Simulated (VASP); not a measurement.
# Bi2Te3 in VASP: further runs

Runs on Bi2Te3. Level: PBEsol+D3(BJ). Tasks: single point, relaxation of the atoms.

Everything below comes from runs of VASP 6.6.1. Logs are shortened: lines on timing, memory, paths and dates and some standing lists are left out, and cuts for length are marked.

## (1) The cell of the first run

The cell holds a slab with vacuum, 5 atoms: a = 4.254 Å, b = 4.254 Å, c = 22.553 Å, α = 90.00°, β = 90.00°, γ = 120.00°.

## (2) Single point, PBEsol+D3(BJ)

INCAR

```
ALGO = Normal
EDIFF = 1E-6
ENCUT = 520
GGA = PS
ISIF = 2
ISMEAR = -1
IVDW = 12
LASPH = T
LCHARG = T
LELF = T
LREAL = F
LVHAR = T
LWAVE = F
NBANDS = 32
NELM = 100
PREC = Accurate
SIGMA = 0.02
```

KPOINTS

```
k-points
0
Gamma
  6 6 1
```

POSCAR

```
Bi2Te3
1.0
    4.2544200000      0.0000000000      0.0000000000
   -2.1272100000      3.6844357984      0.0000000000
    0.0000000000      0.0000000000     22.5530903334
Te Bi
3 2
Direct
    0.3333333333      0.6666666667      0.6677477102
    0.6666666667      0.3333333333      0.5000000000
    0.0000000000      0.0000000000      0.3322522898
    0.0000000000      0.0000000000      0.5900803678
    0.3333333333      0.6666666667      0.4099196322
```

Potentials or basis: VASP PAW PBE potentials, release 64 (Te, Bi_d).

Command:

```
> cat potpaw_PBE.64/Te/POTCAR potpaw_PBE.64/Bi_d/POTCAR > POTCAR
> mpirun -np 1 vasp_std > vasp.out
```

OUTCAR:

```text
EDIFF = 1E-6
   ENCUT = 520
   GGA = PS
   ISIF = 2
   ISMEAR = -1
   IVDW = 12
   LASPH = T
   LREAL = F
   NELM = 100
   PREC = Accurate
 IVDW          = 12

 ion  position               nearest neighbor table
   1  0.333  0.667  0.668-   4 3.02   4 3.02   4 3.02
   2  0.667  0.333  0.500-   5 3.19   4 3.19   5 3.19   4 3.19   4 3.19   5 3.19
   3  0.000  0.000  0.332-   5 3.02   5 3.02   5 3.02
   4  0.000  0.000  0.590-   1 3.02   1 3.02   1 3.02   2 3.19   2 3.19   2 3.19
   5  0.333  0.667  0.410-   3 3.02   3 3.02   3 3.02   2 3.19   2 3.19   2 3.19

  LATTYP: Found a hexagonal cell.
 ALAT       =     4.2544200000
 C/A-ratio  =     5.3010963500

  Lattice vectors:

 A1 = (   4.2544200000,   0.0000000000,   0.0000000000)
 A2 = (  -2.1272100000,   3.6844357984,   0.0000000000)
 A3 = (   0.0000000000,   0.0000000000,  22.5530903334)

Analysis of symmetry for initial positions (statically):
=====================================================================
 Subroutine PRICEL returns:
 Original cell was already a primitive cell.

 Routine SETGRP: Setting up the symmetry group for a
 hexagonal supercell.

 Subroutine GETGRP returns: Found 12 space group operations
 (whereof  6 operations were pure point group operations)
 out of a pool of 24 trial point group operations.

The static configuration has the point symmetry C_3v.
 The point group associated with its full space group is D_3d.

Analysis of symmetry for dynamics (positions and initial velocities):
=====================================================================
 Subroutine PRICEL returns:
 Original cell was already a primitive cell.

 Routine SETGRP: Setting up the symmetry group for a
 hexagonal supercell.

 Subroutine GETGRP returns: Found 12 space group operations
 (whereof  6 operations were pure point group operations)
 out of a pool of 24 trial point group operations.

The dynamic configuration has the point symmetry C_3v.
 The point group associated with its full space group is D_3d.

 Subroutine INISYM returns: Found 12 space group operations
 (whereof  6 operations are pure point group operations),
 and found     1 'primitive' translations

----------------------------------------------------------------------------------------

                                     Primitive cell

  volume of cell :     353.5228

  direct lattice vectors                    reciprocal lattice vectors
     4.254420000  0.000000000  0.000000000     0.235049666  0.135705988  0.000000000
    -2.127210000  3.684435798  0.000000000     0.000000000  0.271411976  0.000000000
     0.000000000  0.000000000 22.553090333     0.000000000  0.000000000  0.044339822

  length of vectors
     4.254420000  4.254420000 22.553090333     0.271411976  0.271411976  0.044339822

  position of ions in fractional coordinates (direct lattice)
     0.333333333  0.666666667  0.667747710
     0.666666667  0.333333333  0.500000000
     0.000000000  0.000000000  0.332252290
     0.000000000  0.000000000  0.590080368
     0.333333333  0.666666667  0.409919632

  ion indices of the primitive-cell ions
   primitive index   ion index
                 1           1
                 2           2
                 3           3
                 4           4
                 5           5

----------------------------------------------------------------------------------------

 KPOINTS: k-points

Automatic generation of k-mesh.
 Grid dimensions read from file:
 generate k-points for:    6    6    1

 Generating k-lattice:

  Cartesian coordinates                     Fractional coordinates (reciprocal lattice)
     0.039174944  0.022617665  0.000000000     0.166666667  0.000000000  0.000000000
     0.000000000  0.045235329  0.000000000     0.000000000  0.166666667  0.000000000
     0.000000000  0.000000000  0.044339822     0.000000000  0.000000000  1.000000000

  Length of vectors
     0.045235329  0.045235329  0.044339822

  Shift w.r.t. Gamma in fractional coordinates (k-lattice)
     0.000000000  0.000000000  0.000000000

 Subroutine IBZKPT returns following result:
 ===========================================

 Found      7 irreducible k-points:

 Following reciprocal coordinates:
            Coordinates               Weight
  0.000000  0.000000  0.000000      1.000000
  0.166667  0.000000  0.000000      6.000000
  0.333333  0.000000  0.000000      6.000000
  0.500000  0.000000  0.000000      3.000000
  0.166667  0.166667  0.000000      6.000000
  0.333333  0.166667  0.000000     12.000000
  0.333333  0.333333  0.000000      2.000000
   k-points           NKPTS =      7   k-points in BZ     NKDIM =      7   number of bands    NBANDS=     32
   number of dos      NEDOS =    301   number of ions     NIONS =      5
   total plane-waves  NPLWV = 172032
   dimension x,y,z NGX =    32 NGY =   32 NGZ =  168
   dimension x,y,z NGXF=    64 NGYF=   64 NGZF=  336
   ions per type =               3   2
   NGX,Y,Z   is equivalent  to a cutoff of  12.50, 12.50, 12.38 a.u.
   NGXF,Y,Z  is equivalent  to a cutoff of  25.01, 25.01, 24.77 a.u.
 SYSTEM =  unknown system
   PREC   = accura    normal or accurate (medium, high low for compatibility)
   ISTART =      0    job   : 0-new  1-cont  2-samecut
   ICHARG =      2    charge: 1-file 2-atom 10-const
   ISPIN  =      1    spin polarized calculation?
   LNONCOLLINEAR =      F non collinear calculations
   LSORBIT =      F    spin-orbit coupling
   LASPH  =      T    aspherical Exc in radial PAW
   ENCUT  =  520.0 eV  38.22 Ry    6.18 a.u.   7.91  7.91 41.93*2*pi/ulx,y,z
   NELM   =    100;   NELMIN=  2; NELMDL= -5     # of ELM steps
   EDIFF  = 0.1E-05   stopping-criterion for ELM
   LREAL  =      F    real-space projection
   EDIFFG = 0.1E-04   stopping-criterion for IOM
   NSW    =      0    number of steps for IOM
   IBRION =     -1    ionic relax: 0-MD 1-quasi-New 2-CG
   NFREE  =      0    steps in history (QN), initial steepest desc. (CG)
   ISIF   =      2    stress and relaxation
   ISYM   =      2    0-nonsym 1-usesym 2-fastsym
   POTIM  = 0.5000    time-step for ionic-motion
   TEBEG  =    0.0;   TEEND  =   0.0 temperature during run
   PSTRESS=    0.0 pullay stress
   NELECT =      48.0000    total number of electrons
   NUPDOWN=      -1.0000    fix difference up-down
   EMIN   =  10.00;   EMAX   =-10.00  energy-range for DOS
   EFERMI =   0.00;   METHOD = LEGACY
   ISMEAR =    -1;   SIGMA  =   0.02  broadening in eV -4-tet -1-fermi 0-gaus
   EFERMI_NEDOS =   21; number of points for ismear=-14 and -15
   IALGO  =     38    algorithm
   IMIX   =      4    mixing-type and parameters
     AMIX     =   0.40;   BMIX     =  1.00
     AMIX_MAG =   1.60;   BMIX_MAG =  1.00
  volume/ion in A,a.u.               =      70.70       477.14
  Fermi-wavevector in a.u.,A,eV,Ry     =   0.841426  1.590065  9.632902  0.707998
  Thomas-Fermi vector in A             =   1.955969
   LORBIT       =      0    0 simple, 1 ext, 2 COOP (PROOUT), +10 PAW based schemes
   GGA     = PS    functional components
   LHFCALC =     F    Hartree Fock is set to
   AEXX    =    0.0000 exact exchange contribution
   IVDW    =    12    specifies the selected vdW correction
   LEPSILON=     F    determine dielectric tensor
   LRPA    =     F    only Hartree local field effects (RPA)
 non-spin polarized calculation
  energy-cutoff  :      520.00
  volume of cell :      353.52
 maximum number of plane-waves:      9548
 NGX is ok and might be reduce to    32
   NGX = 15   NGY = 15   NGZ = 83

 number of electron      47.9999997 magnetization

 Free energy of the ion-electron system (eV)
  ---------------------------------------------------
  ext. energy  EPLUGINS =         0.00000000
  ---------------------------------------------------
  free energy    TOTEN  =       -20.07204687 eV

  energy without entropy =      -20.07204687  energy(sigma->0) =      -20.07204687

 E-fermi :   0.3804     XC(G=0):  -4.9389

 val. band max:       -0.1511089026   @ k =   0.1667   0.0000   0.0000
 cond. band min:       1.0181064557   @ k =   0.0000   0.0000   0.0000
 fundamental gap:      1.1692153584
 Fermi energy:         0.3804494176

 k-point     1 :       0.0000    0.0000    0.0000
  band No.  band energies     occupation
      1     -22.7319      2.00000
      2     -22.7319      2.00000
      3     -22.7300      2.00000
      4     -22.7300      2.00000
      5     -22.7168      2.00000
      6     -22.7151      2.00000
[... 24 lines left out ...]
     31       4.6137      0.00000
     32       4.8273      0.00000

 k-point     2 :       0.1667    0.0000    0.0000
  band No.  band energies     occupation
      1     -22.7350      2.00000
      2     -22.7327      2.00000
      3     -22.7281      2.00000
      4     -22.7263      2.00000
      5     -22.7155      2.00000
      6     -22.7133      2.00000
[... 24 lines left out ...]
     31       4.6543      0.00000
     32       5.0204      0.00000

 k-point     3 :       0.3333    0.0000    0.0000
  band No.  band energies     occupation
      1     -22.7424      2.00000
      2     -22.7393      2.00000
      3     -22.7240      2.00000
      4     -22.7213      2.00000
      5     -22.7193      2.00000
      6     -22.7167      2.00000
[... 24 lines left out ...]
     31       4.3105      0.00000
     32       5.4430      0.00000

 k-point     4 :       0.5000    0.0000    0.0000
  band No.  band energies     occupation
      1     -22.7465      2.00000
      2     -22.7429      2.00000
      3     -22.7235      2.00000
      4     -22.7211      2.00000
      5     -22.7201      2.00000
      6     -22.7185      2.00000
[... 24 lines left out ...]
     31       4.3103      0.00000
     32       5.4431      0.00000

 k-point     5 :       0.1667    0.1667    0.0000
  band No.  band energies     occupation
      1     -22.7380      2.00000
      2     -22.7361      2.00000
      3     -22.7254      2.00000
      4     -22.7250      2.00000
      5     -22.7158      2.00000
      6     -22.7153      2.00000
[... 24 lines left out ...]
     31       4.8383      0.00000
     32       4.9229      0.00000

 k-point     6 :       0.3333    0.1667    0.0000
  band No.  band energies     occupation
      1     -22.7418      2.00000
      2     -22.7389      2.00000
      3     -22.7267      2.00000
      4     -22.7233      2.00000
      5     -22.7176      2.00000
      6     -22.7156      2.00000
[... 24 lines left out ...]
     31       4.4466      0.00000
     32       5.6655      0.00000

 k-point     7 :       0.3333    0.3333    0.0000
  band No.  band energies     occupation
      1     -22.7355      2.00000
      2     -22.7355      2.00000
      3     -22.7334      2.00000
      4     -22.7271      2.00000
      5     -22.7107      2.00000
      6     -22.7105      2.00000
[... 24 lines left out ...]
     31       6.4030      0.00000
     32       6.4030      0.00000

------------------------ aborting loop because EDIFF is reached ----------------------------------------

 Edisp (eV)   -1.74356

 E8    (eV) :    -1.2386

  FORCE on cell =-STRESS in cart. coord.  units (eV):
  Direction    XX          YY          ZZ          XY          YZ          ZX
  --------------------------------------------------------------------------------------
  -------------------------------------------------------------------------------------
  Total       0.36298     0.36298     0.01484    -0.00000     0.00000     0.00000
  in kB       1.64506     1.64506     0.06726    -0.00000     0.00000     0.00000
  external pressure =        1.12 kB  Pullay stress =        0.00 kB

 VOLUME and BASIS-vectors are now :
 -----------------------------------------------------------------------------
  energy-cutoff  :      520.00
  volume of cell :      353.52
      direct lattice vectors                 reciprocal lattice vectors
     4.254420000  0.000000000  0.000000000     0.235049666  0.135705988  0.000000000
    -2.127210000  3.684435798  0.000000000     0.000000000  0.271411976  0.000000000
     0.000000000  0.000000000 22.553090333     0.000000000  0.000000000  0.044339822

 POSITION                                       TOTAL-FORCE (eV/Angst)
 -----------------------------------------------------------------------------------
     -0.00000      2.45629     15.05977        -0.000000     -0.000000      0.017947
      2.12721      1.22815     11.27655         0.000000      0.000000      0.000000
      0.00000      0.00000      7.49332         0.000000     -0.000000     -0.017947
      0.00000      0.00000     13.30814        -0.000000     -0.000000     -0.014632
     -0.00000      2.45629      9.24495         0.000000      0.000000      0.014632
 -----------------------------------------------------------------------------------
    total drift:                                0.000000      0.000000     -0.000033

  FREE ENERGIE OF THE ION-ELECTRON SYSTEM (eV)
  ---------------------------------------------------
  free  energy   TOTEN  =       -21.8156051095 eV

  energy  without entropy=      -21.8156051095  energy(sigma->0) =      -21.81560511
```

It took 95 s on 1 thread of AMD EPYC 9R45 (Zen 5), shared host; peak memory 0.41 GiB.

Results:

* Free energy: -21.8156 eV
* Largest force: 0.018 eV/Å
* Band gap on the k mesh: 1.17 eV (least direct gap 1.40 eV)
* Dispersion energy per atom: -0.349 eV

Forces on the atoms (eV/Å):
```
Te   0.000  0.000  0.018
Te   0.000  0.000  0.000
Te   0.000  0.000 -0.018
Bi   0.000  0.000 -0.015
Bi   0.000  0.000  0.015
```

Caveat: the PAW data sets were made with another functional, which shifts forces and pressure a little; spin-orbit coupling is left out, which moves the levels of the heavy elements.

## (3) Relaxation of the atoms, PBEsol+D3(BJ)

INCAR

```
  PREC = Accurate
  ENCUT = 520
  EDIFF = 1E-7
  ISMEAR = -1
  SIGMA = 0.02
  LREAL = False
  LASPH = True
  NELM = 60
  ALGO = Normal
  ISIF = 2
  LWAVE = False
  LCHARG = False
  GGA = PS
  IVDW = 12
  IBRION = 2
  NSW = 65
  EDIFFG = -0.03
```

KPOINTS

```
Automatic mesh
0
Gamma
  6 6 1
```

POSCAR

```
Bi2Te3
1.0
    4.2544200000      0.0000000000      0.0000000000
   -2.1272100000      3.6844357984      0.0000000000
    0.0000000000      0.0000000000     22.5530903334
Te Bi
3 2
Direct
    0.3333333330      0.6666666670      0.6674513390
    0.6666666670      0.3333333330      0.5000000000
    0.0000000000      0.0000000000      0.3325486610
    0.0000000000      0.0000000000      0.5901487690
    0.3333333330      0.6666666670      0.4098512310
```

Potentials or basis: VASP PAW PBE potentials, release 64 (Te, Bi_d).

Command:

```
> cat potpaw_PBE.64/Te/POTCAR potpaw_PBE.64/Bi_d/POTCAR > POTCAR
> mpirun -np 1 vasp_std > vasp.out
```

OUTCAR:

```text
PREC = Accurate
   ENCUT = 520
   EDIFF = 1E-7
   ISMEAR = -1
   LREAL = False
   LASPH = True
   NELM = 60
   ISIF = 2
   GGA = PS
   IVDW = 12
   IBRION = 2
   NSW = 65
   EDIFFG = -0.03
 IVDW          = 12

 ion  position               nearest neighbor table
   1  0.333  0.667  0.667-   4 3.01   4 3.01   4 3.01
   2  0.667  0.333  0.500-   5 3.19   4 3.19   5 3.19   4 3.19   4 3.19   5 3.19
   3  0.000  0.000  0.333-   5 3.01   5 3.01   5 3.01
[... 464 lines left out ...]
  -------------------------------------------------------------------------------------
  Total       0.39943     0.39943     0.08404    -0.00000     0.00000    -0.00000
  in kB       1.81021     1.81021     0.38087    -0.00000     0.00000    -0.00000
  external pressure =        1.33 kB  Pullay stress =        0.00 kB

 VOLUME and BASIS-vectors are now :
 -----------------------------------------------------------------------------
  energy-cutoff  :      520.00
  volume of cell :      353.52
      direct lattice vectors                 reciprocal lattice vectors
     4.254420000  0.000000000  0.000000000     0.235049666  0.135705988  0.000000000
    -2.127210000  3.684435798  0.000000000     0.000000000  0.271411976  0.000000000
     0.000000000  0.000000000 22.553090333     0.000000000  0.000000000  0.044339822

 POSITION                                       TOTAL-FORCE (eV/Angst)
 -----------------------------------------------------------------------------------
     -0.00000      2.45629     15.05662        -0.000000     -0.000000      0.026754
      2.12721      1.22815     11.27655        -0.000000     -0.000000     -0.000000
      4.25442      0.00000      7.49647         0.000000     -0.000000     -0.026754
      4.25442      0.00000     13.30615         0.000000     -0.000000     -0.014053
     -0.00000      2.45629      9.24694        -0.000000      0.000000      0.014053
 -----------------------------------------------------------------------------------
    total drift:                                0.000002     -0.000001     -0.000039

  FREE ENERGIE OF THE ION-ELECTRON SYSTEM (eV)
  ---------------------------------------------------
  free  energy   TOTEN  =       -21.8155237613 eV

  energy  without entropy=      -21.8155237613  energy(sigma->0) =      -21.81552376

 reached required accuracy - stopping structural energy minimisation
```

Run time: 2.4 min. Hardware: 1 thread of AMD EPYC 9R45 (Zen 5), shared host; peak memory 0.45 GiB.

Results:

| Quantity | Value |
| --- | --- |
| Free energy | -21.8155 eV |
| Energy gained by relaxing | 0.1 meV/atom |
| Ionic steps | 2 |
| Largest force after relaxing | 0.027 eV/Å |
| Band gap on the k mesh | 1.17 eV (least direct gap 1.40 eV) |
| Dispersion energy per atom | -0.349 eV |

Forces in eV/Å, atoms in the order of the input:
```
Te   0.000  0.000  0.027
Te   0.000  0.000  0.000
Te   0.000  0.000 -0.027
Bi   0.000  0.000 -0.014
Bi   0.000  0.000  0.014
```

Step by step:
| step | energy change (eV) | largest force (eV/Å) | pressure (GPa) |
| --- | --- | --- | --- |
| 1 | 0.0000 | 0.0732 | 0.17 |
| 2 | -0.0007 | 0.0268 | 0.13 |

Final structure:
```
CELL_PARAMETERS angstrom
4.25442 0.00000 0.00000
-2.12721 3.68444 0.00000
0.00000 0.00000 22.55309
ATOMIC_POSITIONS crystal
Te 0.33333 0.66667 0.66761
Te 0.66667 0.33333 0.50000
Te 0.00000 0.00000 0.33239
Bi 0.00000 0.00000 0.58999
Bi 0.33333 0.66667 0.41001
```

Caveat: the PAW data sets were made with another functional, which shifts forces and pressure a little; spin-orbit coupling is left out, which moves the levels of the heavy elements.
